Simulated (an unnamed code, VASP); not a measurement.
# NaNO2: VASP beside the unnamed code

One calculation is typed for both programs; each brings its own data sets and cutoff. How far apart do they land? The structure shown is the end of the unnamed-code relaxation below.

Method: plane waves, with VASP 6.6.1 beside it; single point at PBE, in the unnamed code.

**1. Set-up**

It takes space group Imm2 (No. 44, orthorhombic). The conventional cell has a = 3.550 Å, b = 5.370 Å, c = 5.560 Å, α = 90.00°, β = 90.00°, γ = 90.00°. Nearest to Na lie 6 O at 2.45 to 2.53 Å. Nearest to O lie 1 N at 1.27 Å and 3 Na at 2.45 to 2.53 Å. Nearest to N lie 2 O at 1.27 Å. Farther neighbours and most contacts between anions are not listed.

Structure file:

```cif
data_structure
_symmetry_space_group_name_H-M 'P 1'
_symmetry_Int_Tables_number 1
_cell_length_a 4.2530
_cell_length_b 4.2530
_cell_length_c 4.2530
_cell_angle_alpha 130.665
_cell_angle_beta 101.706
_cell_angle_gamma 98.365
_cell_volume 53.00
loop_
_atom_site_label
_atom_site_type_symbol
_atom_site_fract_x
_atom_site_fract_y
_atom_site_fract_z
_atom_site_occupancy
Na1 Na 0.57559 0.57559 0.00000 1
O2 O 0.79109 0.98894 0.80215 1
O3 O 0.18678 0.98894 0.19785 1
N4 N 0.11253 0.11253 0.00000 1
```

**2. The unnamed code: relaxation, PBE**

The unnamed code runs on its default PAW (the set named soft_2) files.

This run makes the geometry at which the two programs are then compared.

Contents of input.yaml:

```yaml
crystal:
  lattice:
    - [-1.775, 2.685, 2.78]
    - [1.775, -2.685, 2.78]
    - [1.775, 2.685, -2.78]
  atoms:
    - { symbol: Na, position: [0.583, 0.583, 0.0] }
    - { symbol: O, position: [0.806, 0.0, 0.806] }
    - { symbol: O, position: [0.194, 0.0, 0.194] }
    - { symbol: "N", position: [0.083, 0.083, 0.0] }
kpoints:
  mp_grid: { grid: [6, 6, 6] }
scf:
  occupations: { method: fixed }
hamiltonian:
  xc: pbe
relax:
  f_tol: 0.01
  max_steps: 90
output:
  forces: true
```

The run is started by

```sh
dft run input.yaml --threads 4 --pin off --max-ram 8192MiB --backend cpu --events-out ev --progress --plain --runs-dir out
```

Numbers of over 12 decimals in the logs are rounded to 6 here.

What it wrote:

```text
Engine: dft, aarch64-unknown-linux-gnu
Pseudopotentials: kind: paw
Pseudopotential: Na, paw, valence charge 9, recommended cutoff 420 eV (normal), Na.paw
Pseudopotential: O, paw, valence charge 6, recommended cutoff 420 eV (normal), O.paw
Pseudopotential: N, paw, valence charge 5, recommended cutoff 420 eV (normal), N.paw
Functional definition: PBE
  parameter kappa = 0.804
  parameter beta = 0.066725
  exchange = pbe_x(kappa = kappa, mu = beta*pi^2/3)
  correlation = pbe_c(beta = beta)
Crystal: 4 atoms, lattice volume = 52.997 Å³
Basis set: ecut = 420 eV, 1005 PW (Γ), exchange–correlation on 60×60×60 points (8 copies of the dense FFT grid, shifted against one another)
Bands: 17, of which v1, the nominal top of the filled ones, is band 13 counted from 1 (12 counted from 0)
Symmetry: 4 space group operations
Space group: Imm2 (ITA 44), of the structure as read, at distance tolerance 3.8e-5 Å
k-points: 46 of 216 (time reversal used)
Non-local potential: Na, projectors of the file, l = 0: 3, l = 1: 2, l = 2: 1
Non-local potential: O, projectors of the file, l = 0: 2, l = 1: 2, l = 2: 1
Non-local potential: N, projectors of the file, l = 0: 2, l = 1: 2, l = 2: 1
PAW form: soft (Blöchl's): semilocal exchange-correlation on the pseudo side does not see the compensation charge
PAW one-centre angular grid: Na, 110 points (default); XC on 64 Gauss nodes
PAW one-centre angular grid: O, 110 points (default); XC on 64 Gauss nodes
PAW one-centre angular grid: N, 110 points (default); XC on 64 Gauss nodes
Initial density: superposition of atomic densities (neutral atoms: chi_scale 0, normalization atom), corrected by the library's trained network
Initial wavefunctions: pseudopotential atomic-orbital guess
Functional: x = pbe(κ = 0.804, μ = 0.219515), c = pbe(β = 0.066725)
SCF iter   1: F=—  HF=-3002.114695 eV  |F-HF|=—  |Δ(HF+E_count)|=         —  Δρ=5.78e-3  dr2=1.09e-2  ethr=1.77e-3  ⟨swp⟩=4.3  Hψ=3571  notcnv=0  defer=86
preconditioner: auto → none  [insulator: Δε(μ)=1.888 eV  Ē_g=19.116 eV  n_scr=16 (ndim 8)  ℏωp=23.9 eV  f_vac=0.162  ε∞_Penn≈2.6]
SCF iter   2: F=—  HF=-3002.115665 eV  |F-HF|=—  |Δ(HF+E_count)|=   9.70e-4  Δρ=2.55e-3  dr2=1.36e-3  ethr=4.21e-5  ⟨swp⟩=2.1  Hψ=1519  notcnv=0  defer=92
SCF iter   3: F=—  HF=-3002.116569 eV  |F-HF|=—  |Δ(HF+E_count)|=   9.04e-4  Δρ=1.05e-3  dr2=2.88e-4  ethr=5.22e-6  ⟨swp⟩=2.0  Hψ=1372  notcnv=0  defer=92
SCF iter   4: F=—  HF=-3002.116907 eV  |F-HF|=—  |Δ(HF+E_count)|=   3.37e-4  Δρ=3.92e-4  dr2=6.56e-5  ethr=1.11e-6  ⟨swp⟩=2.0  Hψ=1426  notcnv=0  defer=92
iter 5 did not close the SCF: its close was put off for the readings that it lacked (scf_convergence_deferred on its scf_iter line)
SCF iter   5: F=-3002.116904 eV  HF=-3002.116901 eV  |F-HF|=3.49e-6  |Δ(HF+E_count)|=   5.52e-6  Δρ=7.78e-5  dr2=1.59e-6  ethr=2.52e-7  ⟨swp⟩=2.0  Hψ=1334  notcnv=0  defer=92
SCF iter   6: F=-3002.116905 eV  HF=-3002.116905 eV  |F-HF|=2.75e-8  |Δ(HF+E_count)|=   4.07e-6  Δρ=1.45e-5  dr2=6.91e-8  ethr=6.13e-9  ⟨swp⟩=3.0  Hψ=3092  notcnv=0
SCF 1 converged in 6 iterations: F = -3002.116905 eV  dr2 = 6.91e-8
  greatest PAW one-centre occupation: 0.999 electrons in one spin orbital (limit 2), on the Na atom at site 0 (counted from 0), in its partial waves of l = 0
relax step   1: F+E_penalty+E_count = -3002.11690509 eV  Δ(F+E_penalty+E_count) = +0.000e0 eV  max|allowed force component| = 1.480e1 eV/Å  Δτ_max = 0.0000 Å  (6 SCF iters, dr2 threshold 2.50e-6 eV, accepted)
[...]
relax step   2: F+E_penalty+E_count = -3003.53131823 eV  Δ(F+E_penalty+E_count) = -1.414e0 eV  max|allowed force component| = 5.944e0 eV/Å  Δτ_max = 0.0876 Å  (6 SCF iters, dr2 threshold 1.00e-4 eV, accepted)
[...]
relax step   3: F+E_penalty+E_count = -3003.86408733 eV  Δ(F+E_penalty+E_count) = -3.328e-1 eV  max|allowed force component| = 3.640e-1 eV/Å  Δτ_max = 0.0985 Å  (6 SCF iters, dr2 threshold 1.00e-4 eV, accepted)
[...]
relax step   4: F+E_penalty+E_count = -3003.87130310 eV  Δ(F+E_penalty+E_count) = -7.216e-3 eV  max|allowed force component| = 1.120e-1 eV/Å  Δτ_max = 0.0278 Å  (5 SCF iters, dr2 threshold 8.28e-6 eV, accepted)
[...]
relax step   5: F+E_penalty+E_count = -3003.87430237 eV  Δ(F+E_penalty+E_count) = -2.999e-3 eV  max|allowed force component| = 2.727e-2 eV/Å  Δτ_max = 0.0345 Å  (6 SCF iters, dr2 threshold 7.84e-7 eV, accepted)
[...]
relax step   6: F+E_penalty+E_count = -3003.87432443 eV  Δ(F+E_penalty+E_count) = -2.206e-5 eV  max|allowed force component| = 6.387e-3 eV/Å  Δτ_max = 0.0019 Å  (4 SCF iters, accepted)
SCF converged after 4 iterations
Free energy (F): -3003.874324 eV
Harris-Foulkes:  -3003.874324 eV  (|F-HF|=9.46e-9)
Internal energy: -3003.874324 eV  (E = F + TS)
E sigma→0 (E₀):  -3003.874324 eV
Fermi energy:    2.144470 eV
--- Per-component energies (eV) ---
  E_band       = -321.703264
  E_kinetic    = 598.784806
  E_local      = -2428.133809  (includes V_loc(G=0)·N_el)
  E_nonlocal   = 258.127030
  E_hartree    = 845.306288
  E_xc         = -244.469488
  E_vxc        = -311.645617  (∫ρ·V_xc dr)
  E_paw        = -705.747042  (= ΣΔE_a)
  E_vpaw       = -129.453731  (= ΣTr[D̂ρ^β])
  E_aug_tail   = 0.004897  (compensation charges beyond the density's cutoff)
  E_ewald      = -1327.747006
  E_smearing   = -0.000000  (= −TS)
  E_closure    = 0.000000  (closes the sum)
  Σ components = -3003.874324   (vs F -3003.874324, Δ=0.00e0)
--- Forces (eV/Å), atoms counted from 1 ---
  atom   1  Na     0.00000000     0.00000000     0.00011515
  atom   2  O      0.00000000    -0.00638744    -0.00152586
  atom   3  O      0.00000000     0.00638744    -0.00152586
  atom   4  N      0.00000000     0.00000000     0.00318526
  max |Σ_I F_I| component: 2.49e-4 eV/Å
--- Relaxed structure (6 steps of the walk, 6 accepted, 0 SCFs on fresh bases) ---
  F+E_penalty+E_count = -3003.87432443 eV   max|allowed force component| = 6.387e-3 eV/Å
  atoms:
    - { symbol: Na, position: [0.575595, 0.575595, -1.5899612864661726e-19] }
    - { symbol: O, position: [0.791090, -0.011064, 0.802154] }
    - { symbol: O, position: [0.186781, -0.011064, 0.197846] }
    - { symbol: N, position: [0.112534, 0.112534, -1.5899612864661726e-19] }
```

It took 3.9 s on 4 threads of Arm Neoverse V2, shared host; peak memory 0.35 GiB.

Reading the cycles: dr2 is the Hartree energy of the density residual (eV), the measure of convergence; HF is the Harris–Foulkes estimate of the energy, which meets the free energy F at convergence.

**3. VASP: single point, PBE**

The same cell, functional and mesh now go to VASP, with its own data sets and cutoff.

Lines of VASP's logs that name or quote its potential files are left out.

Contents of INCAR:

```
SYSTEM = NaNO2
PREC = Accurate
ENCUT = 520
EDIFF = 1E-06
NELM = 100
ISMEAR = 0
SIGMA = 0.01
LREAL = .FALSE.
ALGO = Normal
GGA = PE
NBANDS = 18
LORBIT = 11
LWAVE = .FALSE.
LCHARG = .FALSE.
KPAR = 2
ISIF = 2
```

Contents of POSCAR:

```
NaNO2
1.0
   -1.7750000000      2.6850000000      2.7800000000
    1.7750000000     -2.6850000000      2.7800000000
    1.7750000000      2.6850000000     -2.7800000000
Na O N
1 2 1
Direct
    0.5755949149      0.5755949149      0.0000000000
    0.7910898988      0.9889355500      0.8021543488
    0.1867812013      0.9889355500      0.1978456512
    0.1125339850      0.1125339850      0.0000000000
```

Contents of KPOINTS:

```
Automatic mesh
0
Gamma
6 6 6
0 0 0
```

PAW data sets: Na_pv, O and N (PBE family, release 64).

The run is started by

```sh
mpirun -np 2 vasp_std
```

What it wrote:

```text
[banner, memory and clock lines left out]
running    2 mpi-ranks, on    1 nodes
 distrk:  each k-point on    1 cores,    2 groups
 distr:  one band on    1 cores,    1 groups

 POSCAR found type information on POSCAR NaO N
 POSCAR found :  3 types and       4 ions
 LDA part: xc-table for (Slater+PW92), standard interpolation
 POSCAR, INCAR and KPOINTS ok, starting setup
 FFT: planning ... GRIDC
 FFT: planning ... GRID_SOFT
 FFT: planning ... GRID
 WAVECAR not read
 entering main loop
       N       E                     dE             d eps       ncg     rms          rms(c)
DAV:   1     0.210871920801E+03    0.21087E+03   -0.13028E+04  1660   0.145E+03
DAV:   2    -0.742459231750E+01   -0.21830E+03   -0.20993E+03  1956   0.381E+02
DAV:   3    -0.244994762768E+02   -0.17075E+02   -0.16987E+02  1924   0.110E+02
DAV:   4    -0.247996565427E+02   -0.30018E+00   -0.29958E+00  2392   0.154E+01
DAV:   5    -0.248034902058E+02   -0.38337E-02   -0.38277E-02  2074   0.170E+00    0.101E+01
DAV:   6    -0.231996824681E+02    0.16038E+01   -0.80922E+00  1814   0.228E+01    0.435E+00
DAV:   7    -0.230781712278E+02    0.12151E+00   -0.64886E-01  2274   0.673E+00    0.251E+00
DAV:   8    -0.230595832927E+02    0.18588E-01   -0.18416E-01  1936   0.312E+00    0.734E-01
DAV:   9    -0.230598293359E+02   -0.24604E-03   -0.22380E-02  2136   0.144E+00    0.317E-01
DAV:  10    -0.230605104665E+02   -0.68113E-03   -0.42955E-03  1806   0.628E-01    0.608E-02
DAV:  11    -0.230606844259E+02   -0.17396E-03   -0.46041E-04  1892   0.183E-01    0.228E-02
DAV:  12    -0.230607196375E+02   -0.35212E-04   -0.46423E-05  2002   0.573E-02    0.835E-03
DAV:  13    -0.230607258060E+02   -0.61685E-05   -0.81625E-06  1978   0.247E-02    0.338E-03
DAV:  14    -0.230607267300E+02   -0.92399E-06   -0.94720E-07  1540   0.831E-03
   1 F= -.23060727E+02 E0= -.23060727E+02  d E =-.170563E-31
```

OUTCAR, selected parts (step 3):

```text
ion  position               nearest neighbor table
   1  0.576  0.576  0.000-
   2  0.791  0.989  0.802-   4 1.27
   3  0.187  0.989  0.198-   4 1.27
   4  0.113  0.113  0.000-   2 1.27   3 1.27

  LATTYP: Found a body centered orthorhombic cell.
 ALAT       =     3.5500000000
 B/A-ratio  =     1.5126760563
 C/A-ratio  =     1.5661971831

 Subroutine GETGRP returns: Found  4 space group operations
 (whereof  4 operations were pure point group operations)

The static configuration has the point symmetry C_2v.

 Found     46 irreducible k-points:

   k-points           NKPTS =     46   k-points in BZ     NKDIM =     46   number of bands    NBANDS=     18

   dimension x,y,z NGX =    32 NGY =   32 NGZ =   32
   dimension x,y,z NGXF=    64 NGYF=   64 NGZF=   64

   ENCUT  =  520.0 eV  38.22 Ry    6.18 a.u.   7.91  7.91  7.91*2*pi/ulx,y,z

   NELECT =      24.0000    total number of electrons

 k-points in reciprocal lattice and weights: Automatic mesh
   0.00000000  0.00000000  0.00000000       0.005
   0.16666667  0.00000000  0.00000000       0.019
   0.33333333  0.00000000  0.00000000       0.019
   0.50000000  0.00000000  0.00000000       0.009
  -0.00000000  0.16666667  0.00000000       0.019
   0.16666667  0.16666667  0.00000000       0.037
   0.33333333  0.16666667  0.00000000       0.037
   0.50000000  0.16666667  0.00000000       0.037
  -0.33333333  0.16666667  0.00000000       0.037
[...]
-0.33333333 -0.33333333  0.33333333       0.009
   0.50000000  0.50000000  0.50000000       0.005

 average (electrostatic) potential at core
       1 -47.3067       2 -75.4505       3 -75.4505       4 -71.2345

 E-fermi :  -0.0459

 k-point     1 :       0.0000    0.0000    0.0000
  band No.  band energies     occupation
    ...
      8      -6.1985      2.00000
      9      -5.9287      2.00000
     10      -2.1063      2.00000
     11      -1.2836      2.00000
     12      -0.6201      2.00000
     13       2.7065      0.00000
     14       6.0614      0.00000
     15      10.2739      0.00000
     16      12.1283      0.00000
     17      12.3196      0.00000
    ...

 k-point     2 :       0.1667    0.0000    0.0000
  band No.  band energies     occupation
    ...
      8      -6.0375      2.00000
      9      -5.9641      2.00000
     10      -2.0742      2.00000
     11      -1.3851      2.00000
     12      -0.5162      2.00000
     13       2.7753      0.00000
     14       6.2648      0.00000
     15      10.1545      0.00000
     16      11.3108      0.00000
     17      12.3276      0.00000
    ...

 k-point     3 :       0.3333    0.0000    0.0000
  band No.  band energies     occupation
    ...
      8      -6.0326      2.00000
      9      -5.8549      2.00000
     10      -2.0135      2.00000
     11      -1.5222      2.00000
     12      -0.3434      2.00000
     13       2.9189      0.00000
     14       6.8141      0.00000
     15       9.1669      0.00000
     16      10.7605      0.00000
     17      12.3512      0.00000
    ...

  Total        0.4423150      1.4222403      0.6328356      0.0000000      0.0000000      0.0000000
  in kB       13.3719510     42.9967981     19.1317212      0.0000000      0.0000000      0.0000000
  external PRESSURE =      25.1668234 kB  Pullay stress =       0.0000000 kB

  energy-cutoff  :      520.00
  volume of cell :       53.00
      direct lattice vectors                 reciprocal lattice vectors
    -1.775000000  2.685000000  2.780000000     0.000000000  0.186219739  0.179856115
     1.775000000 -2.685000000  2.780000000     0.281690141  0.000000000  0.179856115
     1.775000000  2.685000000 -2.780000000     0.281690141  0.186219739  0.000000000

 POSITION                                       TOTAL-FORCE (eV/Angst)
 -----------------------------------------------------------------------------------
      0.00000      0.00000      3.20031         0.000000      0.000000     -0.009776
      1.77500      1.62257      2.71848        -0.000000     -0.364360     -0.183856
      1.77500     -1.62257      2.71848         0.000000      0.364360     -0.183856
      0.00000      0.00000      0.62569        -0.000000      0.000000      0.377488
 -----------------------------------------------------------------------------------
    total drift:                               -0.000006     -0.000010     -0.000010

  FREE ENERGIE OF THE ION-ELECTRON SYSTEM (eV)
  ---------------------------------------------------
  free  energy   TOTEN  =       -23.0607267300 eV

  energy  without entropy=      -23.0607267300  energy(sigma->0) =      -23.06072673

 total charge
# of ion       s       p       d       tot
------------------------------------------
    1        0.043   5.982   0.000   6.025
    2        1.588   3.497   0.000   5.085
    3        1.588   3.497   0.000   5.085
    4        1.296   2.428   0.000   3.725
--------------------------------------------------
tot          4.515  15.406   0.000  19.921

[... 3 further parts left out ...]
```

The gap is read on the k-mesh alone, so it is an upper bound where the band edges lie off the mesh.

**4. Side by side**

Known differences besides the PAW data sets themselves: fixed occupations in the unnamed code, narrow Gaussian smearing in VASP; the data sets hold 26 valence electrons in the unnamed code (default PAW (the set named soft_2) files) and 24 in VASP; the cutoff is 420 eV in the unnamed code and 520 eV in VASP; VASP leaves aspherical gradient terms in its spheres out (LASPH is not set), the unnamed code keeps them. Total energies have different zeros and are not compared.

Both answers:

| quantity | unnamed code | VASP | difference |
| --- | --- | --- | --- |
| gap on the k mesh (eV) | 2.501 | 2.462 | +0.039 |

Forces (eV/Å; atoms numbered as in POSCAR):

| atom | unnamed code x, y, z | VASP x, y, z |
| --- | --- | --- |
| Na1 | 0.000, 0.000, 0.000 | 0.000, 0.000, -0.010 |
| O2 | 0.000, -0.006, -0.002 | 0.000, -0.364, -0.184 |
| O3 | 0.000, 0.006, -0.002 | 0.000, 0.364, -0.184 |
| N4 | 0.000, 0.000, 0.003 | 0.000, 0.000, 0.377 |

The forces differ by 196 meV/Å r.m.s., which is 98.6 % of the r.m.s. force of 0.20 eV/Å (both taken over all components).

**5. What moves the difference**

The difference is large enough to ask for its cause, so further runs change the set-up of one program at a time, as the table lists.

| run | r.m.s. force difference (meV/Å) |
| --- | --- |
| as above | 196 |
| VASP with the data sets Na_sv_GW, O_GW and N_GW and a cutoff of 680 eV | 101 |
| VASP with the data sets Na_pv, O_h and N_h and a cutoff of 1230 eV | 15 |

**6. Results**

```json
{
 "r.m.s. force difference (single point, PBE)": "196 meV/Å"
}
```

**Reading.** The r.m.s. force difference is 196 meV/Å (single point, PBE), beyond the 12 meV/Å picked in this series as the mark of a large difference. For single point, PBE: with VASP with the data sets Na_pv, O_h and N_h and a cutoff of 1230 eV the r.m.s. force difference shrinks in size, from 196 to 15 meV/Å. Differences of this kind measure data sets and numerical settings, not the functional's error against experiment.

[Lines on the potential files, build, host, timing and source positions are cut from VASP's logs without a mark.]

[Logs are printed without paths, hosts, clocks, repeated set-up lines and the standing remarks that a program may print on its own settings, such as how far it seeks lower states.]

[Hosts, paths, dates, database ids (printed as entryN), source tags and the programs' standing remarks are cut or masked in the printed files.]
